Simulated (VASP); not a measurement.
# SrIr2 (P-3m1) in VASP: relaxation of cell and atoms with PBE

Aim: the relaxation of cell and atoms of SrIr2 with PBE.

Program: VASP 6.6.1. These are calculated values, not measurements. Logs are shortened: lines on timing, memory, paths and dates and some standing lists are left out, and cuts for length are marked.

## 1. The cell of the first run

The structure is trigonal, space group P-3m1 (No. 164). Conventional cell: a = 3.358 Å, b = 3.358 Å, c = 5.495 Å, α = 90.00°, β = 90.00°, γ = 120.00°. Within 3.1 Å of Sr (site symmetry -3m) lie 6 Ir at 2.37 Å. Ir (site symmetry 3m) has 3 Sr at 2.37 Å within 3.1 Å.

The cell was generated, and may not be a known phase.

## 2. Relaxation of cell and atoms, PBE

File INCAR:

```
SYSTEM = SrIr2
ALGO     = Normal         ! electronic algorithm
EDIFF    = 1E-6           ! SCF threshold, eV
EDIFFG   = -0.04          ! ionic threshold
ENCUT    = 600            ! plane-wave cutoff, eV
GGA      = PE             ! functional
IBRION   = 2              ! ionic algorithm
ISIF     = 3              ! what is computed and relaxed
ISMEAR   = 0              ! smearing method
LASPH    = .True.         ! aspherical terms in the spheres
LCHARG   = .False.        ! write CHGCAR
LREAL    = .False.        ! projectors in reciprocal space
LWAVE    = .False.        ! write WAVECAR
NELM     = 100            ! most SCF steps
NSW      = 90             ! ionic steps
PREC     = Accurate       ! precision mode
SIGMA    = 0.1            ! smearing width, eV
```

File KPOINTS:

```
k-points
0
Gamma
  6 6 4
  0 0 0
```

File POSCAR:

```
SrIr2
1.0
    3.3582271500      0.0000000000      0.0000000000
   -1.6791135700      2.9083100200      0.0000000000
    0.0000000000      0.0000000000      5.4951172700
Sr Ir
1 2
Direct
    0.0000000000      0.0000000000      0.0000000000
    0.6666666700      0.3333333300      0.7528510100
    0.3333333300      0.6666666700      0.2471489900
```

Potentials or basis: VASP PAW PBE potentials, release 64 (Sr_sv, Ir).

Command:

```console
cat potpaw_PBE.64/Sr_sv/POTCAR potpaw_PBE.64/Ir/POTCAR > POTCAR
mpirun -np 1 vasp_std > vasp.out
```

OUTCAR:

```text
SYSTEM = SrIr2
   EDIFF = 1E-6
   EDIFFG = -0.04
   ENCUT = 600
   GGA = PE
   IBRION = 2
   ISIF = 3
   ISMEAR = 0
   LASPH = .True.
   LREAL = .False.
   NELM = 100
   NSW = 90
   PREC = Accurate

 ion  position               nearest neighbor table
   1  0.000  0.000  0.000-   2 2.37   3 2.37   3 2.37   2 2.37   2 2.37   3 2.37   2 4.11   3 4.11
                             2 4.11   3 4.11   3 4.11   2 4.11
   2  0.667  0.333  0.753-   1 2.37   1 2.37   1 2.37   3 3.34   3 3.34   3 3.34   3 3.39   3 3.39
                             3 3.39   1 4.11   1 4.11   1 4.11
   3  0.333  0.667  0.247-   1 2.37   1 2.37   1 2.37   2 3.34   2 3.34   2 3.34   2 3.39   2 3.39
                             2 3.39   1 4.11   1 4.11   1 4.11

  LATTYP: Found a hexagonal cell.
 ALAT       =     3.3582271500
 C/A-ratio  =     1.6363149437

  Lattice vectors:

 A1 = (   3.3582271500,   0.0000000000,   0.0000000000)
 A2 = (  -1.6791135700,   2.9083100200,   0.0000000000)
 A3 = (   0.0000000000,   0.0000000000,   5.4951172700)

Analysis of symmetry for initial positions (statically):
=====================================================================
 Subroutine PRICEL returns:
 Original cell was already a primitive cell.

 Routine SETGRP: Setting up the symmetry group for a
 hexagonal supercell.

 Subroutine GETGRP returns: Found 12 space group operations
 (whereof 12 operations were pure point group operations)
 out of a pool of 24 trial point group operations.

The static configuration has the point symmetry D_3d.

Analysis of symmetry for dynamics (positions and initial velocities):
=====================================================================
 Subroutine PRICEL returns:
 Original cell was already a primitive cell.

 Routine SETGRP: Setting up the symmetry group for a
 hexagonal supercell.

 Subroutine GETGRP returns: Found 12 space group operations
 (whereof 12 operations were pure point group operations)
 out of a pool of 24 trial point group operations.

The dynamic configuration has the point symmetry D_3d.

 Subroutine INISYM returns: Found 12 space group operations
 (whereof 12 operations are pure point group operations),
 and found     1 'primitive' translations

----------------------------------------------------------------------------------------

                                     Primitive cell

  volume of cell :      53.6695

  direct lattice vectors                    reciprocal lattice vectors
     3.358227150  0.000000000  0.000000000     0.297776164  0.171921148  0.000000000
    -1.679113570  2.908310020  0.000000000     0.000000000  0.343842298  0.000000000
     0.000000000  0.000000000  5.495117270     0.000000000  0.000000000  0.181979738

  length of vectors
     3.358227150  3.358227144  5.495117270     0.343842297  0.343842298  0.181979738

  position of ions in fractional coordinates (direct lattice)
     0.000000000  0.000000000  0.000000000
     0.666666670  0.333333330  0.752851010
     0.333333330  0.666666670  0.247148990

  ion indices of the primitive-cell ions
   primitive index   ion index
                 1           1
                 2           2
                 3           3

----------------------------------------------------------------------------------------

 KPOINTS: k-points

Automatic generation of k-mesh.
 Grid dimensions read from file:
 generate k-points for:    6    6    4

 Generating k-lattice:

  Cartesian coordinates                     Fractional coordinates (reciprocal lattice)
     0.049629361  0.028653525  0.000000000     0.166666667  0.000000000  0.000000000
     0.000000000  0.057307050  0.000000000     0.000000000  0.166666667  0.000000000
     0.000000000  0.000000000  0.045494934     0.000000000  0.000000000  0.250000000

  Length of vectors
     0.057307050  0.057307050  0.045494934

  Shift w.r.t. Gamma in fractional coordinates (k-lattice)
     0.000000000  0.000000000  0.000000000

 Subroutine IBZKPT returns following result:
 ===========================================

 Found     24 irreducible k-points:

 Following reciprocal coordinates:
            Coordinates               Weight
  0.000000  0.000000  0.000000      1.000000
  0.166667  0.000000  0.000000      6.000000
  0.333333  0.000000  0.000000      6.000000
  0.500000  0.000000  0.000000      3.000000
  0.166667  0.166667  0.000000      6.000000
  0.333333  0.166667  0.000000     12.000000
[... 16 lines left out ...]
  0.333333  0.166667  0.500000     12.000000
  0.333333  0.333333  0.500000      2.000000
   k-points           NKPTS =     24   k-points in BZ     NKDIM =     24   number of bands    NBANDS=     18
   number of dos      NEDOS =    301   number of ions     NIONS =      3
   total plane-waves  NPLWV =  37632
   dimension x,y,z NGX =    28 NGY =   28 NGZ =   48
   dimension x,y,z NGXF=    56 NGYF=   56 NGZF=   96
   ions per type =               1   2
   NGX,Y,Z   is equivalent  to a cutoff of  13.86, 13.86, 14.52 a.u.
   NGXF,Y,Z  is equivalent  to a cutoff of  27.72, 27.72, 29.04 a.u.
 SYSTEM =  SrIr2
   PREC   = accura    normal or accurate (medium, high low for compatibility)
   ISTART =      0    job   : 0-new  1-cont  2-samecut
   ICHARG =      2    charge: 1-file 2-atom 10-const
   ISPIN  =      1    spin polarized calculation?
   LNONCOLLINEAR =      F non collinear calculations
   LSORBIT =      F    spin-orbit coupling
   LASPH  =      T    aspherical Exc in radial PAW
   ENCUT  =  600.0 eV  44.10 Ry    6.64 a.u.   6.71  6.71 10.98*2*pi/ulx,y,z
   NELM   =    100;   NELMIN=  2; NELMDL= -5     # of ELM steps
   EDIFF  = 0.1E-05   stopping-criterion for ELM
   LREAL  =      F    real-space projection
   EDIFFG = -.4E-01   stopping-criterion for IOM
   NSW    =     90    number of steps for IOM
   IBRION =      2    ionic relax: 0-MD 1-quasi-New 2-CG
   NFREE  =      1    steps in history (QN), initial steepest desc. (CG)
   ISIF   =      3    stress and relaxation
   ISYM   =      2    0-nonsym 1-usesym 2-fastsym
   POTIM  = 0.5000    time-step for ionic-motion
   TEBEG  =    0.0;   TEEND  =   0.0 temperature during run
   PSTRESS=    0.0 pullay stress
   NELECT =      28.0000    total number of electrons
   NUPDOWN=      -1.0000    fix difference up-down
   EMIN   =  10.00;   EMAX   =-10.00  energy-range for DOS
   EFERMI =   0.00;   METHOD = LEGACY
   ISMEAR =     0;   SIGMA  =   0.10  broadening in eV -4-tet -1-fermi 0-gaus
   EFERMI_NEDOS =   21; number of points for ismear=-14 and -15
   IALGO  =     38    algorithm
   IMIX   =      4    mixing-type and parameters
     AMIX     =   0.40;   BMIX     =  1.00
     AMIX_MAG =   1.60;   BMIX_MAG =  1.00
  volume/ion in A,a.u.               =      17.89       120.73
  Fermi-wavevector in a.u.,A,eV,Ry     =   1.317908  2.490484 23.631690  1.736880
  Thomas-Fermi vector in A             =   2.447915
   LORBIT       =      0    0 simple, 1 ext, 2 COOP (PROOUT), +10 PAW based schemes
   GGA     = PE    functional components
   LHFCALC =     F    Hartree Fock is set to
   AEXX    =    0.0000 exact exchange contribution
   IVDW    =     0    specifies the selected vdW correction
   LEPSILON=     F    determine dielectric tensor
   LRPA    =     F    only Hartree local field effects (RPA)
 conjugate gradient relaxation of ions
 non-spin polarized calculation
 Gauss-broadening in eV      SIGMA  =   0.10
  energy-cutoff  :      600.00
  volume of cell :       53.67
 maximum number of plane-waves:      1822
 NGX is ok and might be reduce to    28
   NGX = 13   NGY = 13   NGZ = 21

--------------------------------------- Ionic step        1  -------------------------------------------

 number of electron      28.0000001 magnetization

 Free energy of the ion-electron system (eV)
  ---------------------------------------------------
  ext. energy  EPLUGINS =         0.00000000
  ---------------------------------------------------
  free energy    TOTEN  =        -8.15389268 eV

  energy without entropy =       -8.14028637  energy(sigma->0) =       -8.14708953

------------------------ aborting loop because EDIFF is reached ----------------------------------------

  FORCE on cell =-STRESS in cart. coord.  units (eV):
  Direction    XX          YY          ZZ          XY          YZ          ZX
  --------------------------------------------------------------------------------------
  -------------------------------------------------------------------------------------
  Total       17.2103825     17.2103825     17.8999262      0.0000000      0.0000000     -0.0000000
  in kB      513.7754792    513.7754780    534.3601817      0.0000009      0.0000000     -0.0000000
  external PRESSURE =     520.6370463 kB  Pullay stress =       0.0000000 kB
[... 92 lines left out ...]
  FREE ENERGIE OF THE ION-ELECTRON SYSTEM (eV)
  ---------------------------------------------------
  free  energy   TOTEN  =       -13.1089472935 eV

  energy  without entropy=      -13.0568834440  energy(sigma->0) =      -13.08291537

 E-fermi :   3.5391     XC(G=0): -10.1351

 val. band max:        3.5342489320   @ k =   0.1667   0.0000   0.0000
 cond. band min:       3.5408429345   @ k =   0.3333   0.0000   0.5000
 fundamental gap:      0.0065940025
 Fermi energy:         3.5390756317

 k-point     1 :       0.0000    0.0000    0.0000
  band No.  band energies     occupation
      1     -31.1510      2.00000
      2     -13.1947      2.00000
      3     -13.1409      2.00000
      4     -13.1409      2.00000
      5      -2.6384      2.00000
      6       0.3392      2.00000
[... 481 lines left out ...]
      5      -0.2961      2.00000
      6      -0.0474      2.00000
[... 10 lines left out ...]
     17       5.6684      0.00000
     18       5.6684      0.00000

 E-fermi :   3.3432     XC(G=0):  -9.9219

 val. band max:        3.3414203358   @ k =  -0.1667   0.5000   0.2500
 cond. band min:       3.3822558613   @ k =   0.3333   0.1667   0.0000
 fundamental gap:      0.0408355255
 Fermi energy:         3.3431822837

 k-point     1 :       0.0000    0.0000    0.0000
  band No.  band energies     occupation
      1     -31.5724      2.00000
      2     -13.5487      2.00000
      3     -13.5487      2.00000
      4     -13.5191      2.00000
      5      -3.0169      2.00000
      6       0.1880      2.00000
[... 481 lines left out ...]
      5      -1.2369      2.00000
      6      -0.5063      2.00000
[... 10 lines left out ...]
     17       4.9603      0.00000
     18       5.4701      0.00000

[... ionic steps 4 to 42 ...]

--------------------------------------- Ionic step       43  -------------------------------------------

 number of electron      28.0000002 magnetization

------------------------ aborting loop because EDIFF is reached ----------------------------------------
[... 69 lines left out ...]
--------------------------------------- Ionic step       45  -------------------------------------------

 number of electron      28.0000002 magnetization

 Free energy of the ion-electron system (eV)
  ---------------------------------------------------
  ext. energy  EPLUGINS =         0.00000000
  ---------------------------------------------------
  free energy    TOTEN  =       -19.74014524 eV

  energy without entropy =      -19.70589208  energy(sigma->0) =      -19.72301866

 E-fermi :   4.2792     XC(G=0): -10.4718

 val. band max:        4.2740753538   @ k =   0.1667   0.1667   0.0000
 cond. band min:       4.2843741867   @ k =   0.1667   0.1667   0.5000
 fundamental gap:      0.0102988329
 Fermi energy:         4.2791669125

 k-point     1 :       0.0000    0.0000    0.0000
  band No.  band energies     occupation
      1     -30.3320      2.00000
      2     -12.3369      2.00000
      3     -12.3369      2.00000
      4     -12.3191      2.00000
      5      -2.6955      2.00000
      6       0.4012      2.00000
[... 523 lines left out ...]
  FREE ENERGIE OF THE ION-ELECTRON SYSTEM (eV)
  ---------------------------------------------------
  free  energy   TOTEN  =       -19.7401452448 eV

  energy  without entropy=      -19.7058920765  energy(sigma->0) =      -19.72301866

 reached required accuracy - stopping structural energy minimisation
```

Run time: 9.6 min. Hardware: 1 thread of Intel Xeon 6975P-C (Granite Rapids), shared host; peak memory 0.22 GiB.

What came out:

```yaml
Free_energy: -19.7401 eV
Relaxed_volume: 24.17 Å³/atom
Relaxed_cell: a = 4.238 Å, b = 4.238 Å, c = 4.664 Å, α = 90.00°, β = 90.00°, γ = 120.00°
Space_group_after_relaxing_to_0.1_Å: P6/mmm (No. 191)
Energy_gained_by_relaxing: 3862.1 meV/atom
Ionic_steps: 45
Pressure_after_relaxing: -0.1 GPa
Largest_force_after_relaxing: 0.017 eV/Å
Band_gap_on_the_k_mesh: zero (bands 14 and 15 overlap by 0.94 eV)
```

Forces on the atoms (eV/Å):
```
Sr   0.000  0.000  0.000
Ir   0.000  0.000  0.017
Ir   0.000  0.000 -0.017
```

Stress tensor (GPa, compression positive):
```
-0.18  0.00  0.00
 0.00 -0.18  0.00
 0.00  0.00  0.13
```

The path:
```csv
step,energy change (eV),largest force (eV/Å),pressure (GPa),volume (Å³)
1,0.0000,9.4448,52.06,53.67
3,-4.9551,2.8452,-8.08,81.97
5,-4.9577,3.0865,-6.78,78.96
7,-6.0949,7.5785,58.96,53.23
9,-8.2318,0.7600,9.89,59.68
11,-8.4434,0.9540,9.46,62.86
13,-8.5719,0.2630,-0.12,67.60
15,-8.5979,0.4322,0.21,68.05
17,-9.1300,2.7915,-0.90,72.89
19,-9.2642,1.4768,-15.37,77.04
21,-9.9363,3.7942,-9.54,78.23
23,-9.9664,3.6757,-9.88,78.40
25,-9.9766,3.5895,-10.23,78.71
27,-9.9914,3.4668,-10.64,79.05
29,-10.0603,3.4144,-10.29,78.56
31,-10.3166,3.1870,-8.70,76.62
33,-10.9558,2.0382,1.61,69.18
35,-10.9825,1.7081,6.03,67.07
37,-11.2730,1.1850,3.33,69.55
39,-11.0869,1.2620,-9.82,81.46
41,-11.5626,0.2687,-2.67,74.61
43,-11.5835,0.0209,-0.16,73.13
45,-11.5863,0.0172,-0.08,72.52
```

Final structure:
```
CELL_PARAMETERS angstrom
4.23758 0.00000 0.00000
-2.11879 3.66985 0.00000
0.00000 0.00000 4.66358
ATOMIC_POSITIONS crystal
Sr 0.00000 0.00000 0.00000
Ir 0.66667 0.33333 0.49957
Ir 0.33333 0.66667 0.50043
```

Caveat: the k points lie up to 0.34 Å⁻¹ apart in the final cell, too coarse for converged energies and pressures of a metal; the volume moved by over 15 % at a fixed basis, so the end points are rough; spin-orbit coupling is left out, which moves the levels of the heavy elements.
